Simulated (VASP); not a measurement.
# ZnPt in VASP: a series of runs

The runs below take ZnPt through single point, with PBEsol.

All numbers are computed with VASP 6.6.1; they aren't measurements. Logs are shortened: lines on timing, memory, paths and dates and some standing lists are left out, and cuts for length are marked.

### Step 1. The cell of the first run

The structure is tetragonal, space group P4mm (No. 99). The conventional cell has a = 2.864 Å, b = 2.864 Å, c = 3.510 Å, α = 90.00°, β = 90.00°, γ = 90.00°. Within 3.6 Å of Zn (site symmetry 4mm) lie 8 Pt at 2.67 to 2.69 Å and 6 Zn at 2.86 to 3.51 Å. Within 3.6 Å of Pt (site symmetry 4mm) lie 8 Zn at 2.67 to 2.69 Å and 6 Pt at 2.86 to 3.51 Å.

### Step 2. Single point, PBEsol

The input, INCAR:

```
PREC = Accurate
ENCUT = 520
EDIFF = 1E-6
ISMEAR = -1
SIGMA = 0.1
LREAL = False
LASPH = True
NELM = 100
ALGO = Normal
ISIF = 2
LWAVE = False
LCHARG = True
GGA = PS
LELF = True
LVHAR = True
NBANDS = 18
```

The input, KPOINTS:

```
Automatic mesh
0
Gamma
  10 10 8
```

The input, POSCAR:

```
ZnPt
1.0
    2.8640000000      0.0000000000      0.0000000000
    0.0000000000      2.8640000000      0.0000000000
    0.0000000000      0.0000000000      3.5100000000
Zn Pt
1 1
Direct
    0.5000000000      0.5000000000      0.4943019943
    0.0000000000      0.0000000000      0.0000000000
```

Potentials or basis: VASP PAW PBE potentials, release 64 (Zn, Pt).

The run is started by

```sh
$ cat potpaw_PBE.64/Zn/POTCAR potpaw_PBE.64/Pt/POTCAR > POTCAR
$ mpirun -np 1 vasp_std > vasp.out
```

OUTCAR:

```text
PREC = Accurate
   ENCUT = 520
   EDIFF = 1E-6
   ISMEAR = -1
   LREAL = False
   LASPH = True
   NELM = 100
   ISIF = 2
   GGA = PS

 ion  position               nearest neighbor table
   1  0.500  0.500  0.494-   2 2.67   2 2.67   2 2.67   2 2.67   2 2.69   2 2.69   2 2.69   2 2.69

   2  0.000  0.000  0.000-   1 2.67   1 2.67   1 2.67   1 2.67   1 2.69   1 2.69   1 2.69   1 2.69

  LATTYP: Found a simple tetragonal cell.
 ALAT       =     2.8640000000
 C/A-ratio  =     1.2255586592

  Lattice vectors:

 A1 = (   2.8640000000,   0.0000000000,   0.0000000000)
 A2 = (   0.0000000000,   2.8640000000,   0.0000000000)
 A3 = (   0.0000000000,   0.0000000000,   3.5100000000)

Analysis of symmetry for initial positions (statically):
=====================================================================
 Subroutine PRICEL returns:
 Original cell was already a primitive cell.

 Routine SETGRP: Setting up the symmetry group for a
 simple tetragonal supercell.

 Subroutine GETGRP returns: Found  8 space group operations
 (whereof  8 operations were pure point group operations)
 out of a pool of 16 trial point group operations.

The static configuration has the point symmetry C_4v.

Analysis of symmetry for dynamics (positions and initial velocities):
=====================================================================
 Subroutine PRICEL returns:
 Original cell was already a primitive cell.

 Routine SETGRP: Setting up the symmetry group for a
 simple tetragonal supercell.

 Subroutine GETGRP returns: Found  8 space group operations
 (whereof  8 operations were pure point group operations)
 out of a pool of 16 trial point group operations.

The dynamic configuration has the point symmetry C_4v.

 Subroutine INISYM returns: Found  8 space group operations
 (whereof  8 operations are pure point group operations),
 and found     1 'primitive' translations

----------------------------------------------------------------------------------------

                                     Primitive cell

  volume of cell :      28.7908

  direct lattice vectors                    reciprocal lattice vectors
     2.864000000  0.000000000  0.000000000     0.349162011  0.000000000  0.000000000
     0.000000000  2.864000000  0.000000000     0.000000000  0.349162011  0.000000000
[... 79 lines left out ...]
   ISPIN  =      1    spin polarized calculation?
   LNONCOLLINEAR =      F non collinear calculations
   LSORBIT =      F    spin-orbit coupling
   LASPH  =      T    aspherical Exc in radial PAW
   ENCUT  =  520.0 eV  38.22 Ry    6.18 a.u.   5.33  5.33  6.53*2*pi/ulx,y,z
   NELM   =    100;   NELMIN=  2; NELMDL= -5     # of ELM steps
   EDIFF  = 0.1E-05   stopping-criterion for ELM
   LREAL  =      F    real-space projection
   EDIFFG = 0.1E-04   stopping-criterion for IOM
   NSW    =      0    number of steps for IOM
   IBRION =     -1    ionic relax: 0-MD 1-quasi-New 2-CG
   NFREE  =      0    steps in history (QN), initial steepest desc. (CG)
   ISIF   =      2    stress and relaxation
   ISYM   =      2    0-nonsym 1-usesym 2-fastsym
   POTIM  = 0.5000    time-step for ionic-motion
   TEBEG  =    0.0;   TEEND  =   0.0 temperature during run
   PSTRESS=    0.0 pullay stress
   NELECT =      22.0000    total number of electrons
   NUPDOWN=      -1.0000    fix difference up-down
   EMIN   =  10.00;   EMAX   =-10.00  energy-range for DOS
   EFERMI =   0.00;   METHOD = LEGACY
   ISMEAR =    -1;   SIGMA  =   0.10  broadening in eV -4-tet -1-fermi 0-gaus
   EFERMI_NEDOS =   21; number of points for ismear=-14 and -15
   IALGO  =     38    algorithm
   IMIX   =      4    mixing-type and parameters
     AMIX     =   0.40;   BMIX     =  1.00
     AMIX_MAG =   1.60;   BMIX_MAG =  1.00
  volume/ion in A,a.u.               =      14.40        97.14
  Fermi-wavevector in a.u.,A,eV,Ry     =   1.496688  2.828331 30.478080  2.240076
  Thomas-Fermi vector in A             =   2.608673
   LORBIT       =      0    0 simple, 1 ext, 2 COOP (PROOUT), +10 PAW based schemes
   GGA     = PS    functional components
   LHFCALC =     F    Hartree Fock is set to
   AEXX    =    0.0000 exact exchange contribution
   IVDW    =     0    specifies the selected vdW correction
   LEPSILON=     F    determine dielectric tensor
   LRPA    =     F    only Hartree local field effects (RPA)
 non-spin polarized calculation
  energy-cutoff  :      520.00
  volume of cell :       28.79
 maximum number of plane-waves:       797
 NGX is ok and might be reduce to    24
   NGX = 11   NGY = 11   NGZ = 13

 number of electron      21.9999993 magnetization

 Free energy of the ion-electron system (eV)
  ---------------------------------------------------
  ext. energy  EPLUGINS =         0.00000000
  ---------------------------------------------------
  free energy    TOTEN  =        -9.66693343 eV

  energy without entropy =       -9.65127937  energy(sigma->0) =       -9.65910640

 E-fermi :   7.2283     XC(G=0): -12.9709

 val. band max:        7.2255100563   @ k =   0.5000   0.0000   0.3750
 cond. band min:       7.2358333685   @ k =   0.4000   0.2000   0.5000
 fundamental gap:      0.0103233122
 Fermi energy:         7.2282654136

 k-point     1 :       0.0000    0.0000    0.0000
  band No.  band energies     occupation
      1      -3.1934      2.00000
      2      -0.4719      2.00000
      3      -0.4216      2.00000
      4       0.3325      2.00000
      5       0.3325      2.00000
      6       0.5607      2.00000
[... 481 lines left out ...]
      5       0.3755      2.00000
      6       0.5043      2.00000
[... 10 lines left out ...]
     17      23.8300      0.00000
     18      25.4156      0.00000

 [... further k-points ...]

------------------------ aborting loop because EDIFF is reached ----------------------------------------

  FORCE on cell =-STRESS in cart. coord.  units (eV):
  Direction    XX          YY          ZZ          XY          YZ          ZX
  --------------------------------------------------------------------------------------
  -------------------------------------------------------------------------------------
  Total       -1.0020191     -1.0020191     -0.8970016      0.0000000      0.0000000      0.0000000
  in kB      -55.7613695    -55.7613695    -49.9172529      0.0000000      0.0000000      0.0000000
  external PRESSURE =     -53.8133306 kB  Pullay stress =       0.0000000 kB

 VOLUME and BASIS-vectors are now :
 -----------------------------------------------------------------------------
  energy-cutoff  :      520.00
  volume of cell :       28.79
      direct lattice vectors                 reciprocal lattice vectors
     2.864000000  0.000000000  0.000000000     0.349162011  0.000000000  0.000000000
     0.000000000  2.864000000  0.000000000     0.000000000  0.349162011  0.000000000
     0.000000000  0.000000000  3.510000000     0.000000000  0.000000000  0.284900285

 POSITION                                       TOTAL-FORCE (eV/Angst)
 -----------------------------------------------------------------------------------
      1.43200      1.43200      1.73500         0.000000      0.000000      0.130963
      0.00000      0.00000      0.00000         0.000000     -0.000000     -0.130963
 -----------------------------------------------------------------------------------
    total drift:                                0.000000     -0.000000      0.000845

  FREE ENERGIE OF THE ION-ELECTRON SYSTEM (eV)
  ---------------------------------------------------
  free  energy   TOTEN  =        -9.6669334251 eV

  energy  without entropy=       -9.6512793687  energy(sigma->0) =       -9.65910640
```

Run time: 48 s. Hardware: 1 thread of AMD EPYC 7R43 (Zen 3), shared host; peak memory 0.15 GiB.

Results:

* Free energy: -9.6669 eV
* Pressure: -5.4 GPa
* Largest force: 0.131 eV/Å
* Band gap on the k mesh: zero (bands 11 and 12 overlap by 4.49 eV)

Forces in eV/Å, atoms in the order of the input:
```
Zn   0.000  0.000  0.131
Pt   0.000  0.000 -0.131
```

Stress tensor (GPa, compression positive):
```
-5.58  0.00  0.00
 0.00 -5.58  0.00
 0.00  0.00 -4.99
```

Caveat: the PAW data sets were made with another functional, which shifts forces and pressure a little; spin-orbit coupling is left out, which moves the levels of the heavy elements.

### Step 3. Single point, PBEsol

The input, INCAR:

```
SYSTEM = ZnPt
PREC = Accurate
ENCUT = 520
EDIFF = 1E-7
ISMEAR = -1
SIGMA = 0.1
LREAL = .False.
LASPH = .True.
NELM = 80
ALGO = Normal
ISIF = 2
LWAVE = .False.
LCHARG = .False.
GGA = PS
NBANDS = 18
```

The input, KPOINTS:

```
regular mesh
0
Gamma
  10 10 8
  0 0 0
```

Edit POSCAR of step 2 so:

```diff
@@ -8,3 +8,3 @@
 Direct
-    0.5000000000      0.5000000000      0.4943019943
+    0.5000000000      0.5000000000      0.4971509972
     0.0000000000      0.0000000000      0.0000000000
```

Potentials or basis: VASP PAW PBE potentials, release 64 (Zn, Pt).

The run is started by

```sh
$ cat potpaw_PBE.64/Zn/POTCAR potpaw_PBE.64/Pt/POTCAR > POTCAR
$ mpirun -np 1 vasp_std > vasp.out
```

Run time: 48 s. Hardware: 1 thread of AMD EPYC 7R43 (Zen 3), shared host; peak memory 0.14 GiB.

It converged, with:

* Free energy: -9.6679 eV
* Pressure: -5.4 GPa
* Largest force: 0.066 eV/Å
* Band gap on the k mesh: zero (bands 11 and 12 overlap by 4.49 eV)

Forces on the atoms (eV/Å):
```
Zn   0.000  0.000  0.066
Pt   0.000  0.000 -0.066
```

Stress tensor (GPa, compression positive):
```
-5.56  0.00  0.00
 0.00 -5.56  0.00
 0.00  0.00 -4.99
```

Levels at points of the mesh, in eV from the Fermi level:
| k point | band 7 | band 8 | band 9 | band 10 | band 11 | band 12 | band 13 | band 14 | band 15 | band 16 |
| --- | --- | --- | --- | --- | --- | --- | --- | --- | --- | --- |
| (0.00, 0.00, 0.00) | -4.59 | -3.97 | -1.52 | -1.52 | -0.94 | 2.40 | 8.34 | 8.34 | 8.84 | 15.11 |
| (0.50, 0.00, 0.00) | -4.26 | -4.26 | -4.16 | -2.64 | -1.61 | 1.13 | 9.07 | 9.69 | 11.39 | 12.38 |
| (0.50, 0.50, 0.00) | -2.60 | -2.56 | -2.56 | -0.43 | -0.43 | 0.16 | 5.02 | 5.54 | 9.07 | 11.83 |
| (0.00, 0.00, 0.50) | -5.92 | -4.93 | -2.41 | -2.41 | -1.92 | -1.01 | 12.35 | 13.67 | 13.67 | 13.96 |
| (0.50, 0.00, 0.50) | -4.21 | -2.09 | -1.91 | -1.59 | -1.34 | -1.21 | 3.04 | 4.17 | 13.52 | 15.27 |
| (0.50, 0.50, 0.50) | -5.09 | -5.09 | -1.29 | 0.17 | 2.70 | 5.09 | 5.09 | 5.47 | 6.96 | 6.98 |

Caveat: the PAW data sets were made with another functional, which shifts forces and pressure a little; spin-orbit coupling is left out, which moves the levels of the heavy elements.

### Step 4. Single point, PBEsol

The input, INCAR:

```
SYSTEM = ZnPt
  PREC = Accurate
  ENCUT = 520
  EDIFF = 1E-6
  ISMEAR = -1
  SIGMA = 0.1
  LREAL = .False.
  LASPH = .True.
  NELM = 80
  ALGO = Normal
  ISIF = 2
  LWAVE = .False.
  LCHARG = .True.
  GGA = PS
  LELF = .True.
  LVHAR = .True.
  NBANDS = 18
```

The input, KPOINTS:

```
Automatic mesh
0
Gamma
  10 10 8
  0 0 0
```

Edit POSCAR of step 3 so:

```diff
@@ -8,3 +8,3 @@
 Direct
-    0.5000000000      0.5000000000      0.4971509972
+    0.5000000000      0.5000000000      0.5000000000
     0.0000000000      0.0000000000      0.0000000000
```

Potentials or basis: VASP PAW PBE potentials, release 64 (Zn, Pt).

The run is started by

```sh
$ cat potpaw_PBE.64/Zn/POTCAR potpaw_PBE.64/Pt/POTCAR > POTCAR
$ mpirun -np 1 vasp_std > vasp.out
```

OUTCAR:

```text
SYSTEM = ZnPt
   PREC = Accurate
   ENCUT = 520
   EDIFF = 1E-6
   ISMEAR = -1
   LREAL = .False.
   LASPH = .True.
   NELM = 80
   ISIF = 2
   GGA = PS

 ion  position               nearest neighbor table
   1  0.500  0.500  0.500-   2 2.68   2 2.68   2 2.68   2 2.68   2 2.68   2 2.68   2 2.68   2 2.68

   2  0.000  0.000  0.000-   1 2.68   1 2.68   1 2.68   1 2.68   1 2.68   1 2.68   1 2.68   1 2.68

  LATTYP: Found a simple tetragonal cell.
 ALAT       =     2.8640000000
 C/A-ratio  =     1.2255586592

  Lattice vectors:

 A1 = (   2.8640000000,   0.0000000000,   0.0000000000)
 A2 = (   0.0000000000,   2.8640000000,   0.0000000000)
 A3 = (   0.0000000000,   0.0000000000,   3.5100000000)

Analysis of symmetry for initial positions (statically):
=====================================================================
 Subroutine PRICEL returns:
 Original cell was already a primitive cell.

 Routine SETGRP: Setting up the symmetry group for a
 simple tetragonal supercell.

 Subroutine GETGRP returns: Found 16 space group operations
 (whereof 16 operations were pure point group operations)
 out of a pool of 16 trial point group operations.

The static configuration has the point symmetry D_4h.

Analysis of symmetry for dynamics (positions and initial velocities):
=====================================================================
 Subroutine PRICEL returns:
 Original cell was already a primitive cell.

 Routine SETGRP: Setting up the symmetry group for a
 simple tetragonal supercell.

 Subroutine GETGRP returns: Found 16 space group operations
 (whereof 16 operations were pure point group operations)
 out of a pool of 16 trial point group operations.

The dynamic configuration has the point symmetry D_4h.

 Subroutine INISYM returns: Found 16 space group operations
 (whereof 16 operations are pure point group operations),
[... 110 lines left out ...]
   EFERMI =   0.00;   METHOD = LEGACY
   ISMEAR =    -1;   SIGMA  =   0.10  broadening in eV -4-tet -1-fermi 0-gaus
   EFERMI_NEDOS =   21; number of points for ismear=-14 and -15
   IALGO  =     38    algorithm
   IMIX   =      4    mixing-type and parameters
     AMIX     =   0.40;   BMIX     =  1.00
     AMIX_MAG =   1.60;   BMIX_MAG =  1.00
  volume/ion in A,a.u.               =      14.40        97.14
  Fermi-wavevector in a.u.,A,eV,Ry     =   1.496688  2.828331 30.478080  2.240076
  Thomas-Fermi vector in A             =   2.608673
   LORBIT       =      0    0 simple, 1 ext, 2 COOP (PROOUT), +10 PAW based schemes
   GGA     = PS    functional components
   LHFCALC =     F    Hartree Fock is set to
   AEXX    =    0.0000 exact exchange contribution
   IVDW    =     0    specifies the selected vdW correction
   LEPSILON=     F    determine dielectric tensor
   LRPA    =     F    only Hartree local field effects (RPA)
 non-spin polarized calculation
  energy-cutoff  :      520.00
  volume of cell :       28.79
 maximum number of plane-waves:       797
 NGX is ok and might be reduce to    24
   NGX = 11   NGY = 11   NGZ = 13

 number of electron      22.0000007 magnetization

 Free energy of the ion-electron system (eV)
  ---------------------------------------------------
  ext. energy  EPLUGINS =         0.00000000
  ---------------------------------------------------
  free energy    TOTEN  =        -9.66825219 eV

  energy without entropy =       -9.65259862  energy(sigma->0) =       -9.66042541

 E-fermi :   7.2283     XC(G=0): -12.9711

 val. band max:        7.2254162891   @ k =   0.5000   0.0000   0.3750
 cond. band min:       7.2367136716   @ k =   0.4000   0.2000   0.5000
 fundamental gap:      0.0112973825
 Fermi energy:         7.2282659913

 k-point     1 :       0.0000    0.0000    0.0000
  band No.  band energies     occupation
      1      -3.1933      2.00000
      2      -0.4717      2.00000
      3      -0.4210      2.00000
      4       0.3326      2.00000
      5       0.3326      2.00000
      6       0.5610      2.00000
[... 481 lines left out ...]
      5       0.3757      2.00000
      6       0.5047      2.00000
[... 10 lines left out ...]
     17      23.8291      0.00000
     18      25.4151      0.00000

 [... further k-points ...]

------------------------ aborting loop because EDIFF is reached ----------------------------------------

  FORCE on cell =-STRESS in cart. coord.  units (eV):
  Direction    XX          YY          ZZ          XY          YZ          ZX
  --------------------------------------------------------------------------------------
  -------------------------------------------------------------------------------------
  Total       -1.0098870     -1.0098870     -0.9032739      0.0000000     -0.0000000      0.0000000
  in kB      -56.1992094    -56.1992094    -50.2663006      0.0000000     -0.0000000      0.0000000
  external PRESSURE =     -54.2215731 kB  Pullay stress =       0.0000000 kB

 VOLUME and BASIS-vectors are now :
 -----------------------------------------------------------------------------
  energy-cutoff  :      520.00
  volume of cell :       28.79
      direct lattice vectors                 reciprocal lattice vectors
     2.864000000  0.000000000  0.000000000     0.349162011  0.000000000  0.000000000
     0.000000000  2.864000000  0.000000000     0.000000000  0.349162011  0.000000000
     0.000000000  0.000000000  3.510000000     0.000000000  0.000000000  0.284900285

 POSITION                                       TOTAL-FORCE (eV/Angst)
 -----------------------------------------------------------------------------------
      1.43200      1.43200      1.75500         0.000000      0.000000      0.000000
      0.00000      0.00000      0.00000         0.000000      0.000000      0.000000
 -----------------------------------------------------------------------------------
    total drift:                                0.000000      0.000000     -0.000000

  FREE ENERGIE OF THE ION-ELECTRON SYSTEM (eV)
  ---------------------------------------------------
  free  energy   TOTEN  =        -9.6682521900 eV

  energy  without entropy=       -9.6525986232  energy(sigma->0) =       -9.66042541
```

stdout:

```text
POSCAR found type information on POSCAR ZnPt
 POSCAR found :  2 types and       2 ions
 scaLAPACK will be used
 -----------------------------------------------------------------------------
|                                                                             |
|                                                                             |
|     You enforced a specific xc type in the INCAR file but a different       |
|     I HOPE YOU KNOW WHAT YOU ARE DOING!                                     |
|                                                                             |
 -----------------------------------------------------------------------------

 LDA part: xc-table for (Slater+PW92), standard interpolation
 POSCAR, INCAR and KPOINTS ok, starting setup
 FFT: planning ... GRIDC
 FFT: planning ... GRID_SOFT
 FFT: planning ... GRID
 WAVECAR not read
 entering main loop
```

It took 45 s on 1 thread of AMD EPYC 7R43 (Zen 3), shared host; peak memory 0.15 GiB.

Results:

```yaml
Free_energy: -9.6683 eV
Pressure: -5.4 GPa
Band_gap_on_the_k_mesh: zero (bands 11 and 12 overlap by 4.49 eV)
```

Stress tensor (GPa, compression positive):
```
-5.62  0.00  0.00
 0.00 -5.62  0.00
 0.00  0.00 -5.03
```

Caveat: the PAW data sets were made with another functional, which shifts forces and pressure a little; spin-orbit coupling is left out, which moves the levels of the heavy elements.

[end of part 1 of 2]
